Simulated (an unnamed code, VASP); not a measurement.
## Cross-check of Si (amorphous Si) between VASP and the unnamed code

Wanted: the spread between two codes on one cell, functional and k mesh. Of the first pair: The structure shown is the start of the unnamed-code relaxation below; VASP solves that cell, so the two are compared at the walk's first step.

Method: plane waves, with VASP 6.6.1 beside it; revPBE, in the unnamed code.

## Step 1: Starting point

The cell holds 164 atoms: 164 Si. Cell: a = 15.076 Å, b = 15.076 Å, c = 15.076 Å, α = 90.0°, β = 90.0°, γ = 90.0°. As first built, before any earlier steps moved the atoms or strained the cell (in the runner's words): 164 atoms (164 Si) placed at random at 2.23 g/cm^3, melted at 3500 K for 10 ps at fixed volume with the Tersoff potential (Tersoff, Phys. Rev. B 39, 5566 (1989)). Quenched from 3500 K to 500 K at 200 K/ps and fixed volume, held 5 ps, then minimised at fixed cell.

## Step 2: unnamed code: relaxation, revPBE

The unnamed code runs on its default PAW (the set named soft_2) files.

The two programs are compared at the cell with which this relaxation starts, whose forces are those of its first step.

File input.yaml:

```yaml
crystal:
  lattice:
    - [15.0762, 0.0, 0.0]
    - [0.0, 15.0762, 0.0]
    - [0.0, 0.0, 15.0762]
  atoms:
    - { symbol: Si, position: [0.07782, 0.23104, 0.20643] }
    - { symbol: Si, position: [0.45444, 0.68816, 0.4256] }
    - { symbol: Si, position: [0.30046, 0.39288, 0.19259] }
    - { symbol: Si, position: [0.22667, 0.19172, 0.79444] }
    - { symbol: Si, position: [0.5825, 0.65685, 0.83651] }
    - { symbol: Si, position: [0.74929, 0.92416, 0.07209] }
    - { symbol: Si, position: [0.53734, 0.38926, 0.96626] }
    - { symbol: Si, position: [0.1058, 0.95049, 0.67313] }
    - { symbol: Si, position: [0.84245, 0.48772, 0.4251] }
    - { symbol: Si, position: [0.32631, 0.29899, 0.43983] }
    - { symbol: Si, position: [0.19658, 0.83126, 0.17654] }
    - { symbol: Si, position: [0.27901, 0.56237, 0.95594] }
    - { symbol: Si, position: [0.35354, 0.16892, 0.87975] }
    - { symbol: Si, position: [0.95286, 0.32334, 0.9034] }
    - { symbol: Si, position: [0.57819, 0.93523, 0.26436] }
    - { symbol: Si, position: [0.6098, 0.90757, 0.41613] }
    - { symbol: Si, position: [0.13594, 0.49656, 0.99589] }
    - { symbol: Si, position: [0.50425, 0.57387, 0.62679] }
    - { symbol: Si, position: [0.55652, 0.46267, 0.52367] }
    - { symbol: Si, position: [0.407, 0.43976, 0.80019] }
    - { symbol: Si, position: [0.52974, 0.18302, 0.54945] }
    - { symbol: Si, position: [0.45252, 0.41641, 0.1913] }
    - { symbol: Si, position: [0.73084, 0.03347, 0.74174] }
    - { symbol: Si, position: [0.85502, 0.37989, 0.01277] }
    - { symbol: Si, position: [0.42059, 0.32474, 0.69523] }
    - { symbol: Si, position: [0.97204, 0.88701, 0.97623] }
    - { symbol: Si, position: [0.46713, 0.20196, 0.77839] }
    - { symbol: Si, position: [0.06637, 0.22189, 0.96971] }
    - { symbol: Si, position: [0.23771, 0.6219, 0.35656] }
    - { symbol: Si, position: [0.45348, 0.74163, 0.8731] }
[... 128 atom lines left out ...]
    - { symbol: Si, position: [0.16694, 0.85754, 0.56524] }
    - { symbol: Si, position: [0.05839, 0.54761, 0.86408] }
    - { symbol: Si, position: [0.49197, 0.0831, 0.67423] }
    - { symbol: Si, position: [0.05137, 0.30584, 0.708] }
    - { symbol: Si, position: [0.79598, 0.61837, 0.50915] }
    - { symbol: Si, position: [0.6657, 0.15868, 0.48063] }
kpoints:
  mp_grid: { grid: [1, 1, 1] }
hamiltonian:
  xc: revpbe
scf:
  occupations: { method: gaussian, width: 0.05 }
output:
  forces: true
relax:
  f_tol: 0.03
  max_steps: 113
```

The run is started by

```bash
$ dft run input.yaml --threads 4 --pin off --max-ram 8192MiB --backend cpu --events-out ev --progress --plain --runs-dir out
```

Numbers of over 12 decimals in the logs are rounded to 6 here.

Log:

```text
Engine: dft, aarch64-unknown-linux-gnu
Pseudopotentials: kind: paw
Pseudopotential: Si, paw, valence charge 4, recommended cutoff 420 eV (normal), Si.paw
Functional definition: revPBE
  parameter kappa = 1.245
  parameter beta = 0.066725
  exchange = pbe_x(kappa = kappa, mu = beta*pi^2/3)
  correlation = pbe_c(beta = beta)
Crystal: 164 atoms, lattice volume = 3426.697 Å³
Basis set: ecut = 420 eV, 67043 PW (Γ), exchange–correlation on 216×216×216 points (8 copies of the dense FFT grid, shifted against one another)
Bands: 492, of which v1, the nominal top of the filled ones, is band 328 counted from 1 (327 counted from 0)
Symmetry: 1 space group operations
Space group: P1 (ITA 1), of the structure as read, at distance tolerance 1.5e-4 Å
k-points: 1
Non-local potential: Si, projectors of the file, l = 0: 2, l = 1: 2, l = 2: 2
PAW form: soft (Blöchl's): semilocal exchange-correlation on the pseudo side does not see the compensation charge
PAW frozen core: Si, regenerated for the run's functional, and the local potential with it (the file was generated under x = pbe(κ = 0.804, μ = 0.219515), c = pbe(β = 0.066725))
PAW one-centre angular grid: Si, 110 points (default); XC on 64 Gauss nodes
Initial density: superposition of atomic densities (neutral atoms: chi_scale 0, normalization atom), corrected by the library's trained network
Initial wavefunctions: pseudopotential atomic-orbital guess
Functional: x = revpbe(κ = 1.245, μ = 0.219515), c = pbe(β = 0.066725)
SCF iter   1: F=—  HF=-104578.010156 eV  |F-HF|=—  |Δ(HF+E_count)|=         —  Δρ=3.75e-3  dr2=1.33e0  ethr=1.77e-3  ⟨swp⟩=6.0  Hψ=2291  notcnv=0  defer=78
preconditioner: auto → Kerker (q_TF=auto, 2.071 Å⁻¹)  [metal: Δε(μ)=0.021 eV  Ē_g=7.413 eV  σ=0.050 eV  W_gap=0.24  n_scr=484 (ndim 8)  ℏωp=16.2 eV  f_vac=0.006  D(μ)=71.61/eV (n_scr^D=436)]
SCF iter   2: F=—  HF=-104577.920673 eV  |F-HF|=—  |Δ(HF+E_count)|=   8.95e-2  Δρ=2.20e-3  dr2=4.39e-1  ethr=2.02e-4  ⟨swp⟩=1.0  Hψ=566  notcnv=0  defer=95
SCF iter   3: F=—  HF=-104577.892024 eV  |F-HF|=—  |Δ(HF+E_count)|=   2.86e-2  Δρ=4.28e-4  dr2=2.11e-2  ethr=6.69e-5  ⟨swp⟩=3.0  Hψ=733  notcnv=0  defer=95
SCF iter   4: F=—  HF=-104577.899997 eV  |F-HF|=—  |Δ(HF+E_count)|=   7.97e-3  Δρ=1.89e-4  dr2=6.82e-3  ethr=3.21e-6  ⟨swp⟩=2.0  Hψ=817  notcnv=0  defer=148
SCF iter   5: F=—  HF=-104577.903141 eV  |F-HF|=—  |Δ(HF+E_count)|=   3.14e-3  Δρ=8.77e-5  dr2=1.45e-3  ethr=1.04e-6  ⟨swp⟩=2.0  Hψ=520  notcnv=0  defer=148
SCF iter   6: F=—  HF=-104577.904124 eV  |F-HF|=—  |Δ(HF+E_count)|=   9.84e-4  Δρ=4.15e-5  dr2=3.74e-4  ethr=2.21e-7  ⟨swp⟩=2.0  Hψ=659  notcnv=0  defer=148
SCF iter   7: F=—  HF=-104577.904350 eV  |F-HF|=—  |Δ(HF+E_count)|=   2.26e-4  Δρ=1.86e-5  dr2=5.47e-5  ethr=5.70e-8  ⟨swp⟩=2.0  Hψ=602  notcnv=0  defer=148
SCF iter   8: F=—  HF=-104577.904404 eV  |F-HF|=—  |Δ(HF+E_count)|=   5.38e-5  Δρ=9.60e-6  dr2=2.65e-5  ethr=3.43e-9  ⟨swp⟩=4.0  Hψ=1429  notcnv=0
SCF iter   9: F=-104577.904414 eV  HF=-104577.904414 eV  |F-HF|=6.14e-7  |Δ(HF+E_count)|=   9.55e-6  Δρ=4.69e-6  dr2=3.51e-6  ethr=3.43e-9  ⟨swp⟩=4.0  Hψ=1187  notcnv=0
SCF 1 converged in 9 iterations: F = -104577.904414 eV  dr2 = 3.51e-6
  greatest PAW one-centre occupation: 0.678 electrons in one spin orbital (limit 2), on the Si atom at site 25 (counted from 0), in its partial waves of l = 0
relax step   1: F+E_penalty+E_count = -104577.90441415 eV  Δ(F+E_penalty+E_count) = +0.000e0 eV  max|allowed force component| = 8.580e-1 eV/Å  Δτ_max = 0.0000 Å  (9 SCF iters, dr2 threshold 2.25e-5 eV, accepted)
Initial density: handed on by an earlier stage of this run
Initial wavefunctions: those handed on with the density
iter 1 solved again at ethr=2.33e-4 eV; its pass at ethr=3.10e-3 eV (dr2=1.53e0 eV) is discarded
SCF iter   1: F=—  HF=-104580.524604 eV  |F-HF|=—  |Δ(HF+E_count)|=         —  Δρ=6.10e-3  dr2=1.56e0  ethr=2.33e-4  ⟨swp⟩=2.0  Hψ=1717  notcnv=0  defer=148
preconditioner: auto → Kerker (q_TF=auto, 2.071 Å⁻¹)  [metal: Δε(μ)=0.045 eV  Ē_g=7.424 eV  σ=0.050 eV  W_gap=0.48  n_scr=484 (ndim 8)  ℏωp=16.2 eV  f_vac=0.009  D(μ)=53.32/eV (n_scr^D=256)]
SCF iter   2: F=—  HF=-104580.407452 eV  |F-HF|=—  |Δ(HF+E_count)|=   1.17e-1  Δρ=3.54e-3  dr2=4.36e-1  ethr=2.33e-4  ⟨swp⟩=1.0  Hψ=344  notcnv=0  defer=148
SCF iter   3: F=—  HF=-104580.367773 eV  |F-HF|=—  |Δ(HF+E_count)|=   3.97e-2  Δρ=4.55e-4  dr2=1.44e-2  ethr=6.64e-5  ⟨swp⟩=3.0  Hψ=635  notcnv=0  defer=148
SCF iter   4: F=—  HF=-104580.369351 eV  |F-HF|=—  |Δ(HF+E_count)|=   1.58e-3  Δρ=1.31e-4  dr2=1.70e-3  ethr=2.19e-6  ⟨swp⟩=1.0  Hψ=492  notcnv=0  defer=148
SCF iter   5: F=—  HF=-104580.369688 eV  |F-HF|=—  |Δ(HF+E_count)|=   3.36e-4  Δρ=5.01e-5  dr2=3.55e-4  ethr=2.60e-7  ⟨swp⟩=2.0  Hψ=645  notcnv=0  defer=148
[...]
- { symbol: Si, position: [0.930232, 0.114785, 0.457019] }
    - { symbol: Si, position: [0.735876, 0.025105, 0.968641] }
    - { symbol: Si, position: [0.955896, 0.440148, 0.816174] }
    - { symbol: Si, position: [0.227048, 0.431298, 0.590875] }
    - { symbol: Si, position: [0.968451, 0.684659, 0.889897] }
    - { symbol: Si, position: [0.085851, 0.522411, 0.153966] }
    - { symbol: Si, position: [0.512904, 0.194983, 0.288376] }
    - { symbol: Si, position: [0.328066, 0.973092, 0.013175] }
    - { symbol: Si, position: [0.209939, 0.204987, 0.104311] }
    - { symbol: Si, position: [0.096085, 0.401349, 0.365612] }
    - { symbol: Si, position: [0.884700, -0.00273336, 0.691706] }
    - { symbol: Si, position: [0.415945, 0.209275, 0.018512] }
    - { symbol: Si, position: [0.198036, 0.578834, 0.819766] }
    - { symbol: Si, position: [0.539841, 0.552906, 0.417382] }
    - { symbol: Si, position: [0.547232, 0.884076, 0.890104] }
    - { symbol: Si, position: [0.670801, 0.168742, 0.939687] }
    - { symbol: Si, position: [0.453681, 0.960921, 0.787625] }
    - { symbol: Si, position: [0.411900, 0.135467, 0.463469] }
    - { symbol: Si, position: [0.951599, 0.633689, 0.356763] }
    - { symbol: Si, position: [1.009575, 0.041649, 0.193706] }
    - { symbol: Si, position: [0.323386, 0.173092, 0.204096] }
    - { symbol: Si, position: [0.550861, 0.330102, 0.608202] }
    - { symbol: Si, position: [0.738150, 0.273921, 0.036772] }
    - { symbol: Si, position: [0.855338, 0.998739, 0.534552] }
[...]
- { symbol: Si, position: [0.666296, 0.198863, 0.324054] }
    - { symbol: Si, position: [0.349677, 0.630588, 0.548786] }
    - { symbol: Si, position: [0.174489, 0.864120, 0.577908] }
    - { symbol: Si, position: [0.053652, 0.553065, 0.876038] }
    - { symbol: Si, position: [0.501448, 0.072629, 0.680690] }
    - { symbol: Si, position: [0.048352, 0.368573, 0.712045] }
    - { symbol: Si, position: [0.780779, 0.603611, 0.490756] }
    - { symbol: Si, position: [0.679409, 0.157456, 0.474769] }
```

It took 33 min on 4 threads of Arm Neoverse V2, shared host; peak memory 4.3 GiB.

## Step 3: VASP: single point, revPBE, start cell, pair 1

The same cell, functional, mesh and smearing now go to VASP, with its own data sets.

Lines of VASP's logs that name or quote its potential files are left out.

File INCAR:

```
SYSTEM = Si
PREC = Accurate
ENCUT = 400
EDIFF = 1E-06
NELM = 120
ISMEAR = 0
SIGMA = 0.05
LREAL = Auto
ALGO = Normal
GGA = RE
NBANDS = 442
LORBIT = 11
LWAVE = .FALSE.
LCHARG = .FALSE.
ISIF = 2
LASPH = .TRUE.
GGA_COMPAT = .FALSE.
EFERMI = MIDGAP
```

File POSCAR:

```
Si
1.0
   15.0762000000      0.0000000000      0.0000000000
    0.0000000000     15.0762000000      0.0000000000
    0.0000000000      0.0000000000     15.0762000000
Si
164
Direct
    0.0778180178      0.2310396519      0.2064313288
    0.4544381210      0.6881574933      0.4255979624
    0.3004603282      0.3928775156      0.1925883180
    0.2266685239      0.1917193988      0.7944375904
    0.5825008955      0.6568498693      0.8365105265
    0.7492869556      0.9241586076      0.0720871307
    0.5373369947      0.3892625463      0.9662580756
    0.1058025232      0.9504915032      0.6731271806
    0.8424470357      0.4877223704      0.4251004895
    0.3263090169      0.2989878086      0.4398323185
    0.1965813667      0.8312572134      0.1765431607
    0.2790092994      0.5623698279      0.9559371725
    0.3535373635      0.1689218769      0.8797508656
    0.9528594739      0.3233374458      0.9033974078
    0.5781894642      0.9352290365      0.2643570661
    0.6098022048      0.9075695467      0.4161327125
    0.1359427442      0.4965574880      0.9958875579
    0.5042517345      0.5738714000      0.6267892440
    0.5565195474      0.4626696382      0.5236730741
    0.4069991112      0.4397593558      0.8001883764
    0.5297422427      0.1830169406      0.5494488001
    0.4525211923      0.4164112973      0.1913015216
    0.7308406628      0.0334699725      0.7417386344
    0.8550231491      0.3798901580      0.0127684695
    0.4205900691      0.3247370027      0.6952282405
    0.9720420265      0.8870073361      0.9762274313
    0.4671269949      0.2019607063      0.7783924331
    0.0663695096      0.2218927847      0.9697072207
    0.2377124209      0.6219007442      0.3565619984
    0.4534829732      0.7416325069      0.8730979955
[... 128 atom lines left out ...]
    0.1669386185      0.8575370451      0.5652419045
    0.0583900452      0.5476114671      0.8640771547
    0.4919674719      0.0830978629      0.6742282538
    0.0513723617      0.3058396678      0.7080033430
    0.7959830727      0.6183720036      0.5091468672
    0.6656982529      0.1586805694      0.4806317242
```

File KPOINTS:

```
Automatic mesh
0
Gamma
1 1 1
0 0 0
```

Potentials, in the order of the species: Si (PBE family, release 64).

The run is started by

```bash
$ export OMP_NUM_THREADS=3
$ mpirun -np 1 vasp_gam
```

Log:

```text
[banner, memory and clock lines left out]
running    1 mpi-ranks, on    1 nodes
[...]
Offloading initialized ...    1 GPUs detected
[...]
|                                                                             |
|               ----> ADVICE to this user running VASP <----                  |
|                                                                             |
|     You enforced a specific xc type in the INCAR file but a different       |
|     [... a line on the potential file left out ...]
|     I HOPE YOU KNOW WHAT YOU ARE DOING!                                     |
|                                                                             |

 LDA part: xc-table for (Slater+PW92), standard interpolation
 POSCAR, INCAR and KPOINTS ok, starting setup
[...]
entering main loop
       N       E                     dE             d eps       ncg     rms          rms(c)
DAV:   1     0.284243399261E+04    0.28424E+04   -0.24192E+05   884   0.106E+03
DAV:   2    -0.453719124699E+03   -0.32962E+04   -0.30929E+04  1136   0.198E+02
DAV:   3    -0.797203188147E+03   -0.34348E+03   -0.33095E+03  1112   0.572E+01
DAV:   4    -0.808993838470E+03   -0.11791E+02   -0.11605E+02  1088   0.124E+01
[...]
DAV:  21    -0.795653449189E+03   -0.29449E-05   -0.39177E-06   872   0.248E-03    0.216E-03
DAV:  22    -0.795653450267E+03   -0.10788E-05   -0.21805E-06   776   0.193E-03    0.110E-03
DAV:  23    -0.795653450659E+03   -0.39127E-06   -0.39900E-07   552   0.951E-04
   1 F= -.79565345E+03 E0= -.79560438E+03  d E =-.981329E-01
```

From OUTCAR (step 3):

```text
  FREE ENERGIE OF THE ION-ELECTRON SYSTEM (eV)
  ---------------------------------------------------
  free  energy   TOTEN  =      -795.6534506587 eV

  energy  without entropy=     -795.5553177632  energy(sigma->0) =     -795.60438421
```

The run ends at a pressure of -0.37 GPa, with forces up to 0.96 eV/Å.

## Step 4: Side by side

Known differences besides the potentials themselves: the cutoff is 420 eV in the unnamed code and 400 eV in VASP (PREC = Accurate, projectors in real space); the unnamed code makes its cores anew for this functional, VASP keeps those of its PBE data sets. Total energies have different zeros and are not compared.

Forces on 10 of the 164 atoms, those with the largest forces and the largest differences (eV/Å; atoms numbered as in POSCAR):

```csv
atom,"unnamed code x, y, z","VASP x, y, z"
Si3,"-0.275, -0.055, 0.171","-0.262, -0.055, 0.168"
Si12,"-0.597, 0.247, -0.309","-0.595, 0.245, -0.313"
Si67,"-0.061, -0.302, 0.788","-0.063, -0.304, 0.789"
Si73,"0.775, 0.225, 0.369","0.776, 0.227, 0.367"
Si81,"0.858, 0.138, -0.206","0.858, 0.141, -0.205"
Si100,"-0.320, -0.097, 0.124","-0.323, -0.105, 0.114"
Si101,"-0.366, 0.657, -0.441","-0.368, 0.658, -0.435"
Si102,"-0.582, 0.433, -0.098","-0.580, 0.432, -0.100"
Si142,"0.174, 0.171, 0.029","0.164, 0.177, 0.035"
Si148,"0.818, 0.492, -0.126","0.818, 0.484, -0.130"
```

The forces differ by 3.6 meV/Å r.m.s., which is 1.5 % of the r.m.s. force of 0.244 eV/Å (both taken over all components).

## Step 5: unnamed code: relaxation, revPBE

This run makes the geometry at which the two programs are then compared.

The structure compared here is the end of the unnamed-code relaxation.

This is the run of step 2 again, met here at its other cell.

## Step 6: VASP: single point, revPBE, relaxed atoms in a fixed cell, pair 2

The same cell, functional, mesh and smearing now go to VASP, with its own data sets.

INCAR is that of step 3.

File POSCAR:

```
Si
1.0
   15.0762000000      0.0000000000      0.0000000000
    0.0000000000     15.0762000000      0.0000000000
    0.0000000000      0.0000000000     15.0762000000
Si
164
Direct
    0.0814500000      0.2276900000      0.1928200000
    0.4468600000      0.6774900000      0.4324600000
    0.2896000000      0.4093800000      0.1722100000
    0.2128400000      0.2028600000      0.8022500000
    0.6023800000      0.6827300000      0.8382100000
    0.7504900000      0.9147500000      0.0774100000
    0.5421100000      0.3886100000      0.9557100000
    0.1104900000      0.9621100000      0.6811100000
    0.8758900000      0.5029000000      0.4100000000
    0.3296900000      0.2645100000      0.4743200000
    0.2030200000      0.8474700000      0.1685800000
    0.2744300000      0.5658400000      0.9565100000
    0.3442300000      0.1675000000      0.8748300000
    0.9188300000      0.3280300000      0.9180800000
    0.5857600000      0.9401700000      0.2591800000
    0.6382000000      0.8937100000      0.3975300000
    0.1322000000      0.5109200000      0.0048400000
    0.4578100000      0.6177300000      0.6734300000
    0.5818400000      0.4763000000      0.5470500000
    0.4073100000      0.4317400000      0.8008200000
    0.5414000000      0.1878600000      0.5386800000
    0.4482300000      0.4140700000      0.1921000000
    0.7348500000      0.0184500000      0.7395400000
    0.8297200000      0.3997400000      0.0259100000
    0.4257200000      0.3153400000      0.7013100000
    0.9685100000      0.9447000000      0.9442700000
    0.4668100000      0.1914200000      0.7802900000
    0.0421000000      0.2505400000      0.9726600000
    0.1888000000      0.5313100000      0.3705200000
    0.4683800000      0.7427500000      0.8986800000
[... 128 atom lines left out ...]
    0.1744900000      0.8641200000      0.5779100000
    0.0536500000      0.5530600000      0.8760400000
    0.5014500000      0.0726300000      0.6806900000
    0.0483500000      0.3685700000      0.7120400000
    0.7807800000      0.6036100000      0.4907600000
    0.6794100000      0.1574600000      0.4747700000
```

KPOINTS is that of step 3.

Log:

```text
[banner, memory and clock lines left out]
running    1 mpi-ranks, on    1 nodes
[...]
Offloading initialized ...    1 GPUs detected
[...]
[... a notice as in an earlier step ...]

 LDA part: xc-table for (Slater+PW92), standard interpolation
 POSCAR, INCAR and KPOINTS ok, starting setup
[...]
entering main loop
       N       E                     dE             d eps       ncg     rms          rms(c)
DAV:   1     0.285374529940E+04    0.28537E+04   -0.24241E+05   884   0.106E+03
DAV:   2    -0.465804068524E+03   -0.33195E+04   -0.31090E+04  1120   0.198E+02
DAV:   3    -0.815340072456E+03   -0.34954E+03   -0.33939E+03  1112   0.573E+01
DAV:   4    -0.826811215933E+03   -0.11471E+02   -0.11351E+02  1104   0.123E+01
[...]
DAV:  19    -0.811286754667E+03   -0.25811E-05   -0.36082E-06   832   0.252E-03    0.172E-03
DAV:  20    -0.811286756015E+03   -0.13486E-05   -0.69605E-07   656   0.130E-03    0.957E-04
DAV:  21    -0.811286755887E+03    0.12869E-06   -0.12862E-07   520   0.560E-04
   1 F= -.81128676E+03 E0= -.81128653E+03  d E =-.446607E-03
```

OUTCAR, selected parts (step 6):

```text
  FREE ENERGIE OF THE ION-ELECTRON SYSTEM (eV)
  ---------------------------------------------------
  free  energy   TOTEN  =      -811.2867558868 eV

  energy  without entropy=     -811.2863092800  energy(sigma->0) =     -811.28653258

[... 1 further part left out ...]
```

The run ends at a pressure of 0.36 GPa, with forces up to 0.042 eV/Å.

## Step 7: Side by side

The two programs side by side:

```csv
quantity,unnamed code,VASP,difference
gap on the k mesh (eV),0.221,0.220,0.000
```

The largest component of a force difference here is 13 meV/Å. A gap on the mesh is an upper bound, since the band edges may lie between its points.

## Step 8: Summary of results

```json
{"r.m.s. force difference (single point, revPBE, start cell, pair 1)": "1.5 % of the r.m.s. force", "difference in gap on the k mesh (single point, revPBE, relaxed atoms in a fixed cell, pair 2)": "4.0e-4 eV"}
```

The r.m.s. force difference is 1.5 % of the r.m.s. force (single point, revPBE, start cell, pair 1), within the 3 % picked in this series as the mark of a large difference. How closely two codes agree says nothing of how well the functional describes the real material.

[Lines on the potential files, build, host, timing and source positions are cut from VASP's logs without a mark.]

[Logs are printed without paths, hosts, clocks, repeated set-up lines and the standing remarks that a program may print on its own settings, such as how far it seeks lower states.]

[Hosts, paths, dates, database ids (printed as entryN), source tags and the programs' standing remarks are cut or masked in the printed files.]

[VASP runs that did not converge can be left out without a line of their own.]
